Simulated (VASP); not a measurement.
# CdAu (P-6m2) in VASP: notebook

The runs below take CdAu through single point, with PBEsol.

Program: VASP 6.6.1. These are calculated values, not measurements. Logs are shortened: lines on timing, memory, paths and dates and some standing lists are left out, and cuts for length are marked.

## Step 1: The cell of the first run

Symmetry: P-6m2, No. 187, hexagonal system. Conventional cell: a = 3.027 Å, b = 3.027 Å, c = 4.507 Å, α = 90.00°, β = 90.00°, γ = 120.00°. Cd (site symmetry -6m2) has 6 Au at 2.85 Å and 6 Cd at 3.03 Å within 3.8 Å. Au (site symmetry -6m2) has 6 Cd at 2.85 Å and 6 Au at 3.03 Å within 3.8 Å.

## Step 2: Single point, PBEsol

INCAR

```
ALGO     = Normal         # electronic algorithm
EDIFF    = 1E-6           # SCF threshold, eV
ENCUT    = 520            # plane-wave cutoff, eV
GGA      = PS             # functional
ISIF     = 2              # what is computed and relaxed
ISMEAR   = 1              # smearing method
LASPH    = True           # aspherical terms in the spheres
LCHARG   = False          # write CHGCAR
LREAL    = False          # projectors in reciprocal space
LWAVE    = False          # write WAVECAR
NBANDS   = 18             # bands
NELM     = 60             # most SCF steps
PREC     = Accurate       # precision mode
SIGMA    = 0.02           # smearing width, eV
```

KPOINTS

```
k-points
0
Gamma
  11 11 6
```

POSCAR

```
CdAu
1.0
    3.0272463769      0.0000000000      0.0000000000
   -1.5136231884      2.6216722586      0.0000000000
    0.0000000000      0.0000000000      4.5073519785
Cd Au
1 1
Direct
    0.0000000000      0.0000000000      0.0000000000
    0.3333333333      0.6666666667      0.5000000000
```

Potentials or basis: VASP PAW PBE potentials, release 64 (Cd, Au).

Run with:

```bash
$ cat potpaw_PBE.64/Cd/POTCAR potpaw_PBE.64/Au/POTCAR > POTCAR
$ mpirun -np 1 vasp_std > vasp.out
```

OUTCAR:

```text
EDIFF = 1E-6
   ENCUT = 520
   GGA = PS
   ISIF = 2
   ISMEAR = 1
   LASPH = True
   LREAL = False
   NELM = 60
   PREC = Accurate

 ion  position               nearest neighbor table
   1  0.000  0.000  0.000-   2 2.85   2 2.85   2 2.85   2 2.85   2 2.85   2 2.85
   2  0.333  0.667  0.500-   1 2.85   1 2.85   1 2.85   1 2.85   1 2.85   1 2.85

  LATTYP: Found a hexagonal cell.
 ALAT       =     3.0272463769
 C/A-ratio  =     1.4889280281

  Lattice vectors:

 A1 = (   3.0272463769,   0.0000000000,   0.0000000000)
 A2 = (  -1.5136231884,   2.6216722586,   0.0000000000)
 A3 = (   0.0000000000,   0.0000000000,   4.5073519785)

Analysis of symmetry for initial positions (statically):
=====================================================================
 Subroutine PRICEL returns:
 Original cell was already a primitive cell.

 Routine SETGRP: Setting up the symmetry group for a
 hexagonal supercell.

 Subroutine GETGRP returns: Found 12 space group operations
 (whereof 12 operations were pure point group operations)
 out of a pool of 24 trial point group operations.

The static configuration has the point symmetry D_3h.

Analysis of symmetry for dynamics (positions and initial velocities):
=====================================================================
 Subroutine PRICEL returns:
 Original cell was already a primitive cell.

 Routine SETGRP: Setting up the symmetry group for a
 hexagonal supercell.

 Subroutine GETGRP returns: Found 12 space group operations
 (whereof 12 operations were pure point group operations)
 out of a pool of 24 trial point group operations.

The dynamic configuration has the point symmetry D_3h.

 Subroutine INISYM returns: Found 12 space group operations
 (whereof 12 operations are pure point group operations),
 and found     1 'primitive' translations

----------------------------------------------------------------------------------------

                                     Primitive cell

  volume of cell :      35.7724

  direct lattice vectors                    reciprocal lattice vectors
     3.027246377  0.000000000  0.000000000     0.330333206  0.190717966  0.000000000
    -1.513623188  2.621672259  0.000000000     0.000000000  0.381435931  0.000000000
     0.000000000  0.000000000  4.507351979     0.000000000  0.000000000  0.221859754

[... 74 lines left out ...]
   PREC   = accura    normal or accurate (medium, high low for compatibility)
   ISTART =      0    job   : 0-new  1-cont  2-samecut
   ICHARG =      2    charge: 1-file 2-atom 10-const
   ISPIN  =      1    spin polarized calculation?
   LNONCOLLINEAR =      F non collinear calculations
   LSORBIT =      F    spin-orbit coupling
   LASPH  =      T    aspherical Exc in radial PAW
   ENCUT  =  520.0 eV  38.22 Ry    6.18 a.u.   5.63  5.63  8.38*2*pi/ulx,y,z
   NELM   =     60;   NELMIN=  2; NELMDL= -5     # of ELM steps
   EDIFF  = 0.1E-05   stopping-criterion for ELM
   LREAL  =      F    real-space projection
   EDIFFG = 0.1E-04   stopping-criterion for IOM
   NSW    =      0    number of steps for IOM
   IBRION =     -1    ionic relax: 0-MD 1-quasi-New 2-CG
   NFREE  =      0    steps in history (QN), initial steepest desc. (CG)
   ISIF   =      2    stress and relaxation
   ISYM   =      2    0-nonsym 1-usesym 2-fastsym
   POTIM  = 0.5000    time-step for ionic-motion
   TEBEG  =    0.0;   TEEND  =   0.0 temperature during run
   PSTRESS=    0.0 pullay stress
   NELECT =      23.0000    total number of electrons
   NUPDOWN=      -1.0000    fix difference up-down
   EMIN   =  10.00;   EMAX   =-10.00  energy-range for DOS
   EFERMI =   0.00;   METHOD = LEGACY
   ISMEAR =     1;   SIGMA  =   0.02  broadening in eV -4-tet -1-fermi 0-gaus
   EFERMI_NEDOS =   21; number of points for ismear=-14 and -15
   IALGO  =     38    algorithm
   IMIX   =      4    mixing-type and parameters
     AMIX     =   0.40;   BMIX     =  1.00
     AMIX_MAG =   1.60;   BMIX_MAG =  1.00
  volume/ion in A,a.u.               =      17.89       120.70
  Fermi-wavevector in a.u.,A,eV,Ry     =   1.412976  2.670138 27.164062  1.996502
  Thomas-Fermi vector in A             =   2.534670
   LORBIT       =      0    0 simple, 1 ext, 2 COOP (PROOUT), +10 PAW based schemes
   GGA     = PS    functional components
   LHFCALC =     F    Hartree Fock is set to
   AEXX    =    0.0000 exact exchange contribution
   IVDW    =     0    specifies the selected vdW correction
   LEPSILON=     F    determine dielectric tensor
   LRPA    =     F    only Hartree local field effects (RPA)
 non-spin polarized calculation
 Methfessel and Paxton  Order N= 1 SIGMA  =   0.02
  energy-cutoff  :      520.00
  volume of cell :       35.77
 maximum number of plane-waves:      1000
 NGX is ok and might be reduce to    24
   NGX = 11   NGY = 11   NGZ = 17

 number of electron      23.0000003 magnetization

 Free energy of the ion-electron system (eV)
  ---------------------------------------------------
  ext. energy  EPLUGINS =         0.00000000
  ---------------------------------------------------
  free energy    TOTEN  =        -5.33887456 eV

  energy without entropy =       -5.33881385  energy(sigma->0) =       -5.33885433

 E-fermi :   6.3915     XC(G=0): -12.4224

 val. band max:        6.3220077138   @ k =   0.4545   0.0909   0.5000
 cond. band min:       6.3978848042   @ k =   0.2727   0.0000   0.1667
 fundamental gap:      0.0758770904
 Fermi energy:         6.3914683987

 k-point     1 :       0.0000    0.0000    0.0000
  band No.  band energies     occupation
      1      -3.5634      2.00000
      2      -3.3020      2.00000
      3      -2.7286      2.00000
      4      -2.7286      2.00000
      5      -2.2131      2.00000
      6      -2.2131      2.00000
[... 481 lines left out ...]
      5      -2.3421      2.00000
      6      -1.5943      2.00000
[... 10 lines left out ...]
     17      20.5644      0.00000
     18      21.7107      0.00000

 [... further k-points ...]
[... 5 lines left out ...]
  --------------------------------------------------------------------------------------
  -------------------------------------------------------------------------------------
  Total        0.4638214      0.4638214      1.3137720      0.0000000      0.0000000     -0.0000000
  in kB       20.7736947     20.7736946     58.8413916      0.0000000      0.0000000     -0.0000000
  external PRESSURE =      33.4629270 kB  Pullay stress =       0.0000000 kB

 VOLUME and BASIS-vectors are now :
 -----------------------------------------------------------------------------
  energy-cutoff  :      520.00
  volume of cell :       35.77
      direct lattice vectors                 reciprocal lattice vectors
     3.027246377  0.000000000  0.000000000     0.330333206  0.190717966  0.000000000
    -1.513623188  2.621672259  0.000000000     0.000000000  0.381435931  0.000000000
     0.000000000  0.000000000  4.507351979     0.000000000  0.000000000  0.221859754

 POSITION                                       TOTAL-FORCE (eV/Angst)
 -----------------------------------------------------------------------------------
      0.00000      0.00000      0.00000         0.000000      0.000000      0.000000
     -0.00000      1.74778      2.25368         0.000000     -0.000000      0.000000
 -----------------------------------------------------------------------------------
    total drift:                                0.000000     -0.000000     -0.000000

  FREE ENERGIE OF THE ION-ELECTRON SYSTEM (eV)
  ---------------------------------------------------
  free  energy   TOTEN  =        -5.3388745650 eV

  energy  without entropy=       -5.3388138489  energy(sigma->0) =       -5.33885433
```

OSZICAR:

```text
N       E                     dE             d eps       ncg     rms          rms(c)
DAV:   1     0.148151227629E+03    0.14815E+03   -0.12481E+04  2432   0.125E+03
DAV:   2    -0.270184843170E+01   -0.15085E+03   -0.14502E+03  2374   0.307E+02
DAV:   3    -0.579922182339E+01   -0.30974E+01   -0.30885E+01  2698   0.501E+01
DAV:   4    -0.580850835140E+01   -0.92865E-02   -0.92856E-02  2670   0.250E+00
DAV:   5    -0.580857420436E+01   -0.65853E-04   -0.65852E-04  2530   0.229E-01    0.950E+00
DAV:   6    -0.538532701558E+01    0.42325E+00   -0.12114E+00  2456   0.100E+01    0.603E+00
DAV:   7    -0.534453245944E+01    0.40795E-01   -0.68761E-02  2490   0.358E+00    0.313E+00
DAV:   8    -0.533937395662E+01    0.51585E-02   -0.18900E-02  2586   0.133E+00    0.253E-01
DAV:   9    -0.533890051073E+01    0.47345E-03   -0.18154E-03  2502   0.456E-01    0.126E-01
DAV:  10    -0.533887173060E+01    0.28780E-04   -0.16020E-04  2536   0.984E-02    0.306E-02
DAV:  11    -0.533887450805E+01   -0.27775E-05   -0.40036E-06  2582   0.177E-02    0.598E-03
DAV:  12    -0.533887456500E+01   -0.56942E-07   -0.31746E-07  1308   0.408E-03
   1 F= -.53388746E+01 E0= -.53388543E+01  d E =-.607161E-04
```

stdout:

```text
POSCAR found type information on POSCAR CdAu
 POSCAR found :  2 types and       2 ions
 scaLAPACK will be used
 -----------------------------------------------------------------------------
|                                                                             |
|                                                                             |
|     You enforced a specific xc type in the INCAR file but a different       |
|     I HOPE YOU KNOW WHAT YOU ARE DOING!                                     |
|                                                                             |
 -----------------------------------------------------------------------------

 LDA part: xc-table for (Slater+PW92), standard interpolation
 POSCAR, INCAR and KPOINTS ok, starting setup
 FFT: planning ... GRIDC
 FFT: planning ... GRID_SOFT
 FFT: planning ... GRID
 WAVECAR not read
 entering main loop
```

Wall time 24 s (1 thread of Intel Xeon Platinum 8259CL at 2.50GHz (Skylake/Cascade Lake), shared host); peak memory 0.18 GiB.

What came out:

* Free energy: -5.3389 eV
* Pressure: 3.3 GPa
* Band gap on the k mesh: zero (an odd number of electrons rules out a gap without spin polarisation)

Levels at points of the mesh, in eV from the Fermi level:
```
           k point  band 10  band 11  band 12  band 13  band 14  band 15
(0.00, 0.00, 0.00)    -3.50    -3.50    -1.34     2.28    13.38    14.33
(0.00, 0.00, 0.50)    -4.44    -3.54    -3.54    10.49    11.72    13.51
```

Caveat: the cell stands under pressure; the PAW data sets were made with another functional, which shifts forces and pressure a little; spin-orbit coupling is left out, which moves the levels of the heavy elements.

## Step 3: Single point, PBEsol

This run uses another cell than the first one, of 18.27 Å³/atom.

INCAR

```
PREC     = Accurate       # precision mode
ENCUT    = 520            # plane-wave cutoff, eV
EDIFF    = 1E-6           # SCF threshold, eV
ISMEAR   = 1              # smearing method
SIGMA    = 0.02           # smearing width, eV
LREAL    = False          # projectors in reciprocal space
LASPH    = True           # aspherical terms in the spheres
NELM     = 60             # most SCF steps
ALGO     = Normal         # electronic algorithm
ISIF     = 2              # what is computed and relaxed
LWAVE    = False          # write WAVECAR
LCHARG   = True           # write CHGCAR
GGA      = PS             # functional
LELF     = True           # ELF
LVHAR    = True         
NBANDS   = 18             # bands
```

KPOINTS

```
Automatic mesh
0
Gamma
  11 11 6
```

POSCAR

```
CdAu
1.0
    3.0485657158      0.0000000000      0.0000000000
   -1.5242828579      2.6401353476      0.0000000000
    0.0000000000      0.0000000000      4.5390949396
Cd Au
1 1
Direct
    0.0000000000      0.0000000000      0.0000000000
    0.3333333333      0.6666666667      0.5000000000
```

Potentials or basis: VASP PAW PBE potentials, release 64 (Cd, Au).

Run with:

```bash
$ cat potpaw_PBE.64/Cd/POTCAR potpaw_PBE.64/Au/POTCAR > POTCAR
$ mpirun -np 1 vasp_std > vasp.out
```

Wall time 25 s (1 thread of Intel Xeon Platinum 8259CL at 2.50GHz (Skylake/Cascade Lake), shared host); peak memory 0.18 GiB.

It converged, with:

* Free energy: -5.3485 eV
* Pressure: 0.6 GPa
* Band gap on the k mesh: zero (an odd number of electrons rules out a gap without spin polarisation)

Stress tensor (GPa, compression positive):
```
-0.38  0.00  0.00
 0.00 -0.38  0.00
 0.00  0.00  2.65
```

Levels at points of the mesh, in eV from the Fermi level:
```
           k point  band 8  band 9  band 10  band 11  band 12  band 13  band 14  band 15  band 16  band 17
(0.00, 0.00, 0.00)   -4.47   -4.47    -3.44    -3.44    -1.25     2.19    13.36    14.14    14.14    15.94
(0.00, 0.00, 0.50)   -4.91   -4.34    -4.34    -3.48    -3.48    10.39    11.54    13.51    13.99    14.64
```

Caveat: the PAW data sets were made with another functional, which shifts forces and pressure a little; spin-orbit coupling is left out, which moves the levels of the heavy elements.

## Step 4: Single point, PBEsol

This run uses another cell than the first one, of 18.65 Å³/atom.

INCAR

```
SYSTEM = CdAu
  ALGO = Normal
  EDIFF = 1E-6
  ENCUT = 520
  GGA = PS
  ISIF = 2
  ISMEAR = 1
  LASPH = .TRUE.
  LCHARG = .FALSE.
  LREAL = .FALSE.
  LWAVE = .FALSE.
  NBANDS = 18
  NELM = 60
  PREC = Accurate
  SIGMA = 0.02
```

KPOINTS

```
k-points
0
G
  11 11 6
  0 0 0
```

POSCAR

```
CdAu
1.0
    3.0695909713      0.0000000000      0.0000000000
   -1.5347954856      2.6583437530      0.0000000000
    0.0000000000      0.0000000000      4.5704000319
Cd Au
1 1
Direct
    0.0000000000      0.0000000000      0.0000000000
    0.3333333333      0.6666666667      0.5000000000
```

Potentials or basis: VASP PAW PBE potentials, release 64 (Cd, Au).

Run with:

```bash
$ cat potpaw_PBE.64/Cd/POTCAR potpaw_PBE.64/Au/POTCAR > POTCAR
$ mpirun -np 1 vasp_std > vasp.out
```

OUTCAR:

```text
SYSTEM = CdAu
   EDIFF = 1E-6
   ENCUT = 520
   GGA = PS
   ISIF = 2
   ISMEAR = 1
   LASPH = .TRUE.
   LREAL = .FALSE.
   NELM = 60
   PREC = Accurate

 ion  position               nearest neighbor table
   1  0.000  0.000  0.000-   2 2.89   2 2.89   2 2.89   2 2.89   2 2.89   2 2.89
   2  0.333  0.667  0.500-   1 2.89   1 2.89   1 2.89   1 2.89   1 2.89   1 2.89

  LATTYP: Found a hexagonal cell.
 ALAT       =     3.0695909713
 C/A-ratio  =     1.4889280281

  Lattice vectors:

 A1 = (   3.0695909713,   0.0000000000,   0.0000000000)
 A2 = (  -1.5347954856,   2.6583437530,   0.0000000000)
 A3 = (   0.0000000000,   0.0000000000,   4.5704000319)

Analysis of symmetry for initial positions (statically):
=====================================================================
 Subroutine PRICEL returns:
 Original cell was already a primitive cell.

 Routine SETGRP: Setting up the symmetry group for a
 hexagonal supercell.

 Subroutine GETGRP returns: Found 12 space group operations
 (whereof 12 operations were pure point group operations)
 out of a pool of 24 trial point group operations.

The static configuration has the point symmetry D_3h.

Analysis of symmetry for dynamics (positions and initial velocities):
[... 154 lines left out ...]
  ext. energy  EPLUGINS =         0.00000000
  ---------------------------------------------------
  free energy    TOTEN  =        -5.34643389 eV

  energy without entropy =       -5.34628596  energy(sigma->0) =       -5.34638458

 E-fermi :   5.8755     XC(G=0): -12.1823

 val. band max:        5.8744393451   @ k =   0.2727   0.0000   0.1667
 cond. band min:       5.8824725297   @ k =   0.3636   0.2727   0.0000
 fundamental gap:      0.0080331846
 Fermi energy:         5.8754602582

 k-point     1 :       0.0000    0.0000    0.0000
  band No.  band energies     occupation
      1      -3.6801      2.00000
      2      -3.5867      2.00000
      3      -3.0891      2.00000
      4      -3.0891      2.00000
      5      -2.6083      2.00000
      6      -2.6083      2.00000
[... 481 lines left out ...]
      5      -2.7229      2.00000
      6      -1.8368      2.00000
[... 10 lines left out ...]
     17      19.7908      0.00000
     18      20.8857      0.00000

 [... further k-points ...]
[... 5 lines left out ...]
  --------------------------------------------------------------------------------------
  -------------------------------------------------------------------------------------
  Total       -0.5937098     -0.5937098      0.0822300     -0.0000000      0.0000000      0.0000000
  in kB      -25.5057982    -25.5057981      3.5326063     -0.0000000      0.0000000      0.0000000
  external PRESSURE =     -15.8263300 kB  Pullay stress =       0.0000000 kB

 VOLUME and BASIS-vectors are now :
 -----------------------------------------------------------------------------
  energy-cutoff  :      520.00
  volume of cell :       37.29
      direct lattice vectors                 reciprocal lattice vectors
     3.069590971  0.000000000  0.000000000     0.325776304  0.188087037  0.000000000
    -1.534795486  2.658343753  0.000000000     0.000000000  0.376174074  0.000000000
     0.000000000  0.000000000  4.570400032     0.000000000  0.000000000  0.218799228

 POSITION                                       TOTAL-FORCE (eV/Angst)
 -----------------------------------------------------------------------------------
      0.00000      0.00000      0.00000         0.000000     -0.000000      0.000000
     -0.00000      1.77223      2.28520        -0.000000      0.000000      0.000000
 -----------------------------------------------------------------------------------
    total drift:                                0.000000     -0.000000     -0.000000

  FREE ENERGIE OF THE ION-ELECTRON SYSTEM (eV)
  ---------------------------------------------------
  free  energy   TOTEN  =        -5.3464338942 eV

  energy  without entropy=       -5.3462859632  energy(sigma->0) =       -5.34638458
```

stdout:

```text
POSCAR found type information on POSCAR CdAu
 POSCAR found :  2 types and       2 ions
 scaLAPACK will be used
 -----------------------------------------------------------------------------
|                                                                             |
|                                                                             |
|     You enforced a specific xc type in the INCAR file but a different       |
|     I HOPE YOU KNOW WHAT YOU ARE DOING!                                     |
|                                                                             |
 -----------------------------------------------------------------------------

 LDA part: xc-table for (Slater+PW92), standard interpolation
 POSCAR, INCAR and KPOINTS ok, starting setup
 FFT: planning ... GRIDC
 FFT: planning ... GRID_SOFT
 FFT: planning ... GRID
 WAVECAR not read
 entering main loop
```

Run time: 24 s. Hardware: 1 thread of Intel Xeon Platinum 8259CL at 2.50GHz (Skylake/Cascade Lake), shared host; peak memory 0.18 GiB.

Results:

```yaml
Free_energy: -5.3464 eV
Pressure: -1.6 GPa
Band_gap_on_the_k_mesh: zero (an odd number of electrons rules out a gap without spin polarisation)
```

Caveat: the PAW data sets were made with another functional, which shifts forces and pressure a little; spin-orbit coupling is left out, which moves the levels of the heavy elements.

## Step 5: The runs side by side

| cell | gap on the mesh (eV) | pressure (GPa) |
| --- | --- | --- |
| a = 3.027, b = 3.027, c = 4.507 Å, angles 90.0, 90.0, 120.0°, 2 atoms | none | 3.3 |
| a = 3.049, b = 3.049, c = 4.539 Å, angles 90.0, 90.0, 120.0°, 2 atoms | none | 0.6 |
| a = 3.070, b = 3.070, c = 4.570 Å, angles 90.0, 90.0, 120.0°, 2 atoms | none | -1.6 |

Alike in all rows: task single point; level PBEsol; potentials or basis VASP PAW PBE potentials, release 64 (Cd, Au); no spin polarisation; k mesh 11 × 11 × 6; cutoff (eV) 520; smearing methfessel-paxton 0.02 eV.

Caveats: the PAW data sets were made with another functional, which shifts forces and pressure a little; spin-orbit coupling is left out, which moves the levels of the heavy elements; the cell stands under pressure (at least some runs).

Absolute energies hang on the potentials; compare differences alone.
